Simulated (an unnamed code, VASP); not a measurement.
# MnGeO3: VASP beside the unnamed code, part 2 of 2

Wanted: the spread between two codes on one cell, functional and k mesh. The cell is taken from a series of runs on this material, whose earlier steps may have relaxed, scaled, displaced or heated it; both programs get it as it stands.

VASP 6.6.1 and the unnamed code.

So far: The starting structure; the unnamed code: single point, HSE06.

## 3. VASP: single point, HSE06

Level of this step: HSE06, spin-polarised from a ferromagnetic start; plane waves and PAW (Ge_d, Mn_pv, O) (VASP).

The same cell, functional, mesh and smearing now go to VASP, with its own data sets.

Lines of VASP's logs that name or quote its potential files are left out.

The run reads the wave functions of an earlier VASP run, which isn't shown here.

INCAR

```
SYSTEM = MnGeO3
PREC = Accurate
ENCUT = 520
EDIFF = 1E-06
NELM = 100
ISMEAR = -1
SIGMA = 0.02
LREAL = .FALSE.
ALGO = Normal
LHFCALC = .TRUE.
AEXX = 0.25
GGA = PE
HFSCREEN = 0.208
LASPH = .TRUE.
NBANDS = 66
ISPIN = 2
MAGMOM = 0.01 0.01 4.16 4.16 0.06 0.06 0.06 0.06 0.06 0.06
LMAXMIX = 4
PRECFOCK = Fast
LORBIT = 11
LWAVE = .FALSE.
LCHARG = .FALSE.
KPAR = 8
NCORE = 2
ISIF = 2
```

POSCAR

```
MnGeO3
1.0
    2.5074012568      1.4476487906      4.7746700000
   -2.5074012568      1.4476487906      4.7746700000
    0.0000000000     -2.8952975812      4.7746700000
Ge Mn O
2 2 6
Direct
    0.8428034832      0.8428034832      0.8428034832
    0.1571965168      0.1571965168      0.1571965168
    0.6351070606      0.6351070606      0.6351070606
    0.3648929394      0.3648929394      0.3648929394
    0.0438786400      0.7944639469      0.4388951548
    0.7944639469      0.4388951548      0.0438786400
    0.4388951548      0.0438786400      0.7944639469
    0.9561213600      0.2055360531      0.5611048452
    0.2055360531      0.5611048452      0.9561213600
    0.5611048452      0.9561213600      0.2055360531
```

KPOINTS

```
Automatic mesh
0
Gamma
4 4 4
0 0 0
```

The projector-augmented-wave data sets are Ge_d, Mn_pv and O (PBE family, release 64).

Run with:

```sh
> mpirun -np 16 vasp_std
```

Numbers of over 12 decimals in the logs are rounded to 6 here.

What it wrote:

```text
[banner, memory and clock lines left out]
running   16 mpi-ranks, on    1 nodes
 distrk:  each k-point on    2 cores,    8 groups
 distr:  one band on    2 cores,    1 groups

 POSCAR found type information on POSCAR GeMnO
 POSCAR found :  3 types and      10 ions
 LDA part: xc-table for (Slater+PW92), standard interpolation
 found WAVECAR, reading the header
 POSCAR, INCAR and KPOINTS ok, starting setup
 FFT: planning ... GRIDC
 FFT: planning ... GRID_SOFT
 FFT: planning ... GRID
 reading WAVECAR
 the WAVECAR file was read successfully
 initial charge from wavefunction
 entering main loop
       N       E                     dE             d eps       ncg     rms          rms(c)
DAV:   1    -0.972507801901E+02   -0.97251E+02   -0.22195E+00  4782   0.173E+01    0.355E+00
DAV:   2    -0.973188631649E+02   -0.68083E-01   -0.32747E-01  4136   0.322E+00    0.275E+00
DAV:   3    -0.973148914589E+02    0.39717E-02   -0.37593E-02  4444   0.118E+00    0.142E+00
DAV:   4    -0.973129132826E+02    0.19782E-02   -0.20583E-03  4806   0.366E-01    0.850E-01
DAV:   5    -0.973120846292E+02    0.82865E-03   -0.64798E-04  4814   0.200E-01    0.492E-01
DAV:   6    -0.973118160900E+02    0.26854E-03   -0.15454E-04  4366   0.898E-02    0.297E-01
DAV:   7    -0.973117272016E+02    0.88888E-04   -0.50774E-05  4340   0.487E-02    0.178E-01
DAV:   8    -0.973117000354E+02    0.27166E-04   -0.17813E-05  4368   0.278E-02    0.104E-01
DAV:   9    -0.973116906057E+02    0.94297E-05   -0.46881E-06  3896   0.150E-02    0.613E-02
DAV:  10    -0.973116874348E+02    0.31709E-05   -0.15375E-06  2924   0.882E-03    0.365E-02
DAV:  11    -0.973116860444E+02    0.13904E-05   -0.94125E-07  2424   0.607E-03    0.217E-02
DAV:  12    -0.973116855293E+02    0.51515E-06   -0.28301E-07  1994   0.393E-03
   1 F= -.97311686E+02 E0= -.97311686E+02  d E =-.729012E-14  mag=    10.0000
```

OUTCAR, selected parts (step 3):

```text
ion  position               nearest neighbor table
   1  0.843  0.843  0.843-   9 1.88  10 1.88   8 1.88   7 1.94   6 1.94   5 1.94   2 2.91   2 2.91
                             2 2.91   3 2.98
   2  0.157  0.157  0.157-   6 1.88   7 1.88   5 1.88  10 1.94   9 1.94   8 1.94   1 2.91   1 2.91
                             1 2.91   4 2.98
   3  0.635  0.635  0.635-   8 2.07  10 2.07   9 2.07   7 2.34   6 2.34   5 2.34   1 2.98   4 3.03
                             4 3.03   4 3.03
   4  0.365  0.365  0.365-   5 2.07   7 2.07   6 2.07  10 2.34   9 2.34   8 2.34   2 2.98   3 3.03
                             3 3.03   3 3.03
   5  0.044  0.794  0.439-   2 1.88   1 1.94   4 2.07   3 2.34
   6  0.794  0.439  0.044-   2 1.88   1 1.94   4 2.07   3 2.34
   7  0.439  0.044  0.794-   2 1.88   1 1.94   4 2.07   3 2.34
   8  0.956  0.206  0.561-   1 1.88   2 1.94   3 2.07   4 2.34
   9  0.206  0.561  0.956-   1 1.88   2 1.94   3 2.07   4 2.34
  10  0.561  0.956  0.206-   1 1.88   2 1.94   3 2.07   4 2.34

  LATTYP: Found a trigonal (rhomboedric) cell.
 ALAT       =     5.5839252943
 COS(alpha) =     0.5967276227

 Subroutine GETGRP returns: Found  6 space group operations
 (whereof  6 operations were pure point group operations)

The static configuration has the point symmetry S_6 .

 Found     14 irreducible k-points:

   k-points           NKPTS =     14   k-points in BZ     NKDIM =     64   number of bands    NBANDS=     66

   dimension x,y,z NGX =    42 NGY =   42 NGZ =   42
   dimension x,y,z NGXF=    84 NGYF=   84 NGZF=   84

   ENCUT  =  520.0 eV  38.22 Ry    6.18 a.u.  10.38 10.38 10.38*2*pi/ulx,y,z

   NELECT =      90.0000    total number of electrons

 k-points in reciprocal lattice and weights: Automatic mesh
   0.00000000  0.00000000  0.00000000       0.016
   0.25000000 -0.00000000 -0.00000000       0.094
   0.50000000 -0.00000000 -0.00000000       0.047
   0.25000000  0.25000000 -0.00000000       0.094
   0.50000000  0.25000000  0.00000000       0.094
   0.50000000 -0.00000000 -0.25000000       0.094
  -0.25000000  0.25000000  0.00000000       0.094
   0.50000000  0.50000000 -0.00000000       0.047
   0.25000000  0.25000000  0.25000000       0.031
[...]
-0.25000000  0.50000000  0.25000000       0.094
   0.50000000  0.50000000  0.50000000       0.016

  exchange ACFDT corr.  =         0.00000000  see jH, gK, PRB 81, 115126

 average (electrostatic) potential at core
       1 -66.5933       2 -66.5933       3 -60.5812       4 -60.5812       5 -63.0353
       6 -63.0353       7 -63.0353       8 -63.0353       9 -63.0353      10 -63.0353

 E-fermi :   5.4168

 spin component 1
 k-point     1 :       0.0000    0.0000    0.0000
  band No.  band energies     occupation
    ...
     46       3.8436      1.00000
     47       4.4929      1.00000
     48       4.4929      1.00000
     49       4.7358      1.00000
     50       4.7358      1.00000
     51       7.9918      0.00000
     52      11.9105      0.00000
     53      12.7412      0.00000
     54      13.7784      0.00000
     55      15.6205      0.00000
    ...

 k-point     2 :       0.2500   -0.0000   -0.0000
  band No.  band energies     occupation
    ...
     46       3.6635      1.00000
     47       4.2727      1.00000
     48       4.3949      1.00000
     49       4.5987      1.00000
     50       4.7572      1.00000
     51       9.4172      0.00000
     52      11.7158      0.00000
     53      13.1384      0.00000
     54      13.7796      0.00000
     55      14.2431      0.00000
    ...

 k-point     3 :       0.5000   -0.0000   -0.0000
  band No.  band energies     occupation
    ...
     46       3.5889      1.00000
     47       4.1333      1.00000
     48       4.3871      1.00000
     49       4.6486      1.00000
     50       4.6525      1.00000
     51      11.2861      0.00000
     52      11.3174      0.00000
     53      12.4343      0.00000
     54      13.1850      0.00000
     55      14.3393      0.00000
    ...

 k-point     4 :       0.2500    0.2500   -0.0000
  band No.  band energies     occupation
    ...
     46       3.5579      1.00000
     47       4.1930      1.00000
     48       4.2982      1.00000
     49       4.6054      1.00000
     50       4.7722      1.00000
     51       9.7017      0.00000
     52      11.7442      0.00000
     53      13.1563      0.00000
     54      13.7605      0.00000
     55      14.2613      0.00000
    ...

 k-point     5 :       0.5000    0.2500    0.0000
  band No.  band energies     occupation
    ...
     46       3.5718      1.00000
     47       3.9824      1.00000
     48       4.4429      1.00000
     49       4.5641      1.00000
     50       4.8135      1.00000
     51      11.2829      0.00000
     52      11.5434      0.00000
     53      12.4508      0.00000
     54      13.5141      0.00000
     55      14.2389      0.00000
    ...

 k-point     6 :       0.5000   -0.0000   -0.2500
  band No.  band energies     occupation
    ...
     46       3.4069      1.00000
     47       4.1585      1.00000
     48       4.4110      1.00000
     49       4.6041      1.00000
     50       4.7721      1.00000
     51      11.0376      0.00000
     52      11.7256      0.00000
     53      12.9073      0.00000
     54      13.0973      0.00000
     55      13.9455      0.00000
    ...

  Total        0.7588281      0.7588281      0.0763982      0.0000007      0.0000000      0.0000000
  in kB       11.6915560     11.6915560      1.1770968      0.0000105      0.0000000      0.0000000
  external PRESSURE =       8.1867362 kB  Pullay stress =       0.0000000 kB

  energy-cutoff  :      520.00
  volume of cell :      103.99
      direct lattice vectors                 reciprocal lattice vectors
     2.507401257  1.447648791  4.774670000     0.199409647  0.115129213  0.069812853
    -2.507401257  1.447648791  4.774670000    -0.199409647  0.115129213  0.069812853
     0.000000000 -2.895297581  4.774670000     0.000000000 -0.230258427  0.069812853

 POSITION                                       TOTAL-FORCE (eV/Angst)
 -----------------------------------------------------------------------------------
      0.00000      0.00000     12.07233         0.000000      0.000000     -0.000700
      0.00000      0.00000      2.25168         0.000000      0.000000      0.000700
      0.00000      0.00000      9.09728         0.000000      0.000000      0.042183
      0.00000      0.00000      5.22673         0.000000      0.000000     -0.042183
     -1.88202     -0.05711      6.09839        -0.141555      0.020632      0.186110
      0.89155      1.65843      6.09839         0.088645      0.112274      0.186110
      0.99046     -1.60132      6.09839         0.052909     -0.132906      0.186110
      1.88202      0.05711      8.22562         0.141555     -0.020632     -0.186110
     -0.89155     -1.65843      8.22562        -0.088645     -0.112274     -0.186110
     -0.99046      1.60132      8.22562        -0.052909      0.132906     -0.186110
 -----------------------------------------------------------------------------------
    total drift:                                0.000000     -0.000000     -0.000001

  FREE ENERGIE OF THE ION-ELECTRON SYSTEM (eV)
  ---------------------------------------------------
  free  energy   TOTEN  =       -97.3116855293 eV

  energy  without entropy=      -97.3116855293  energy(sigma->0) =      -97.31168553

 total charge
# of ion       s       p       d       tot
------------------------------------------
    1        0.887   1.146  10.454  12.488
    2        0.887   1.146  10.454  12.488
    3        0.196   6.185   4.946  11.327
    4        0.196   6.185   4.946  11.327
    5        1.564   3.551   0.000   5.115
    6        1.564   3.551   0.000   5.115
    7        1.564   3.551   0.000   5.115
    8        1.564   3.551   0.000   5.115
    9        1.564   3.551   0.000   5.115
   10        1.564   3.551   0.000   5.115
--------------------------------------------------
tot         11.552  35.969  30.800  78.321

 magnetization (x)
# of ion       s       p       d       tot
------------------------------------------
    1        0.012   0.013   0.006   0.031
    2        0.012   0.013   0.006   0.031
    3        0.019   0.027   4.532   4.578
    4        0.019   0.027   4.532   4.578
    5        0.008   0.045   0.000   0.054
    6        0.008   0.045   0.000   0.054
    7        0.008   0.045   0.000   0.054
    8        0.008   0.045   0.000   0.054
    9        0.008   0.045   0.000   0.054
   10        0.008   0.045   0.000   0.054
--------------------------------------------------
tot          0.112   0.351   9.075   9.539

[... 6 further parts left out ...]
```

The run ends at a pressure of 0.82 GPa, with forces up to 0.23 eV/Å.

## 4. Differences

Known differences besides the potentials themselves: exact exchange at q = 0 is treated differently, which shows on coarse meshes; VASP keeps PBE cores, the unnamed code makes them for the functional; the data sets hold 94 valence electrons in the unnamed code (on its default PAW (the set named soft_2) files) and 90 in VASP; the cutoff is 420 eV in the unnamed code and 520 eV in VASP; VASP takes a coarser grid for exact exchange (PRECFOCK = Fast); site moments are counted in spheres of each program's own size. Total energies have different zeros and are not compared.

The two programs side by side:

```csv
quantity,unnamed code,VASP,difference
gap on the k mesh (eV),3.170,3.178,-0.009
total moment (μB),10.00,10.00,0.00
moment on Mn4 (μB),4.16,4.58,-0.42
moment on Mn3 (μB),4.16,4.58,-0.42
moment on O6 (μB),0.06,0.05,0.00
moment on O5 (μB),0.06,0.05,0.00
moment on O7 (μB),0.06,0.05,0.00
moment on O8 (μB),0.06,0.05,0.00
moment on O10 (μB),0.06,0.05,0.00
moment on O9 (μB),0.06,0.05,0.00
```

A gap on the mesh is an upper bound, since the band edges may lie between its points.

## 5. Results

```yaml
difference_in_gap_on_the_k_mesh_single_point_hse06: -0.0086 eV
```

**Reading.** The difference in gap on the k mesh is -0.0086 eV (single point, HSE06), within the 0.08 eV picked in this series as the mark of a large difference. The data sets hold unlike numbers of valence electrons (94 in the unnamed code and 90 in VASP), so part of the differences may come from the potentials. Such differences can come from data sets, numerical settings and the points named under the comparisons, not from the functional's error against experiment.

[Lines on the potential files, build, host, timing and source positions are cut from VASP's logs without a mark.]

[Logs are printed without paths, hosts, clocks, repeated set-up lines and the standing remarks that a program may print on its own settings, such as how far it seeks lower states.]

[Hosts, paths, dates, database ids (printed as entryN), source tags and the programs' standing remarks are cut or masked in the printed files.]

[VASP runs that did not converge can be left out without a line of their own.]
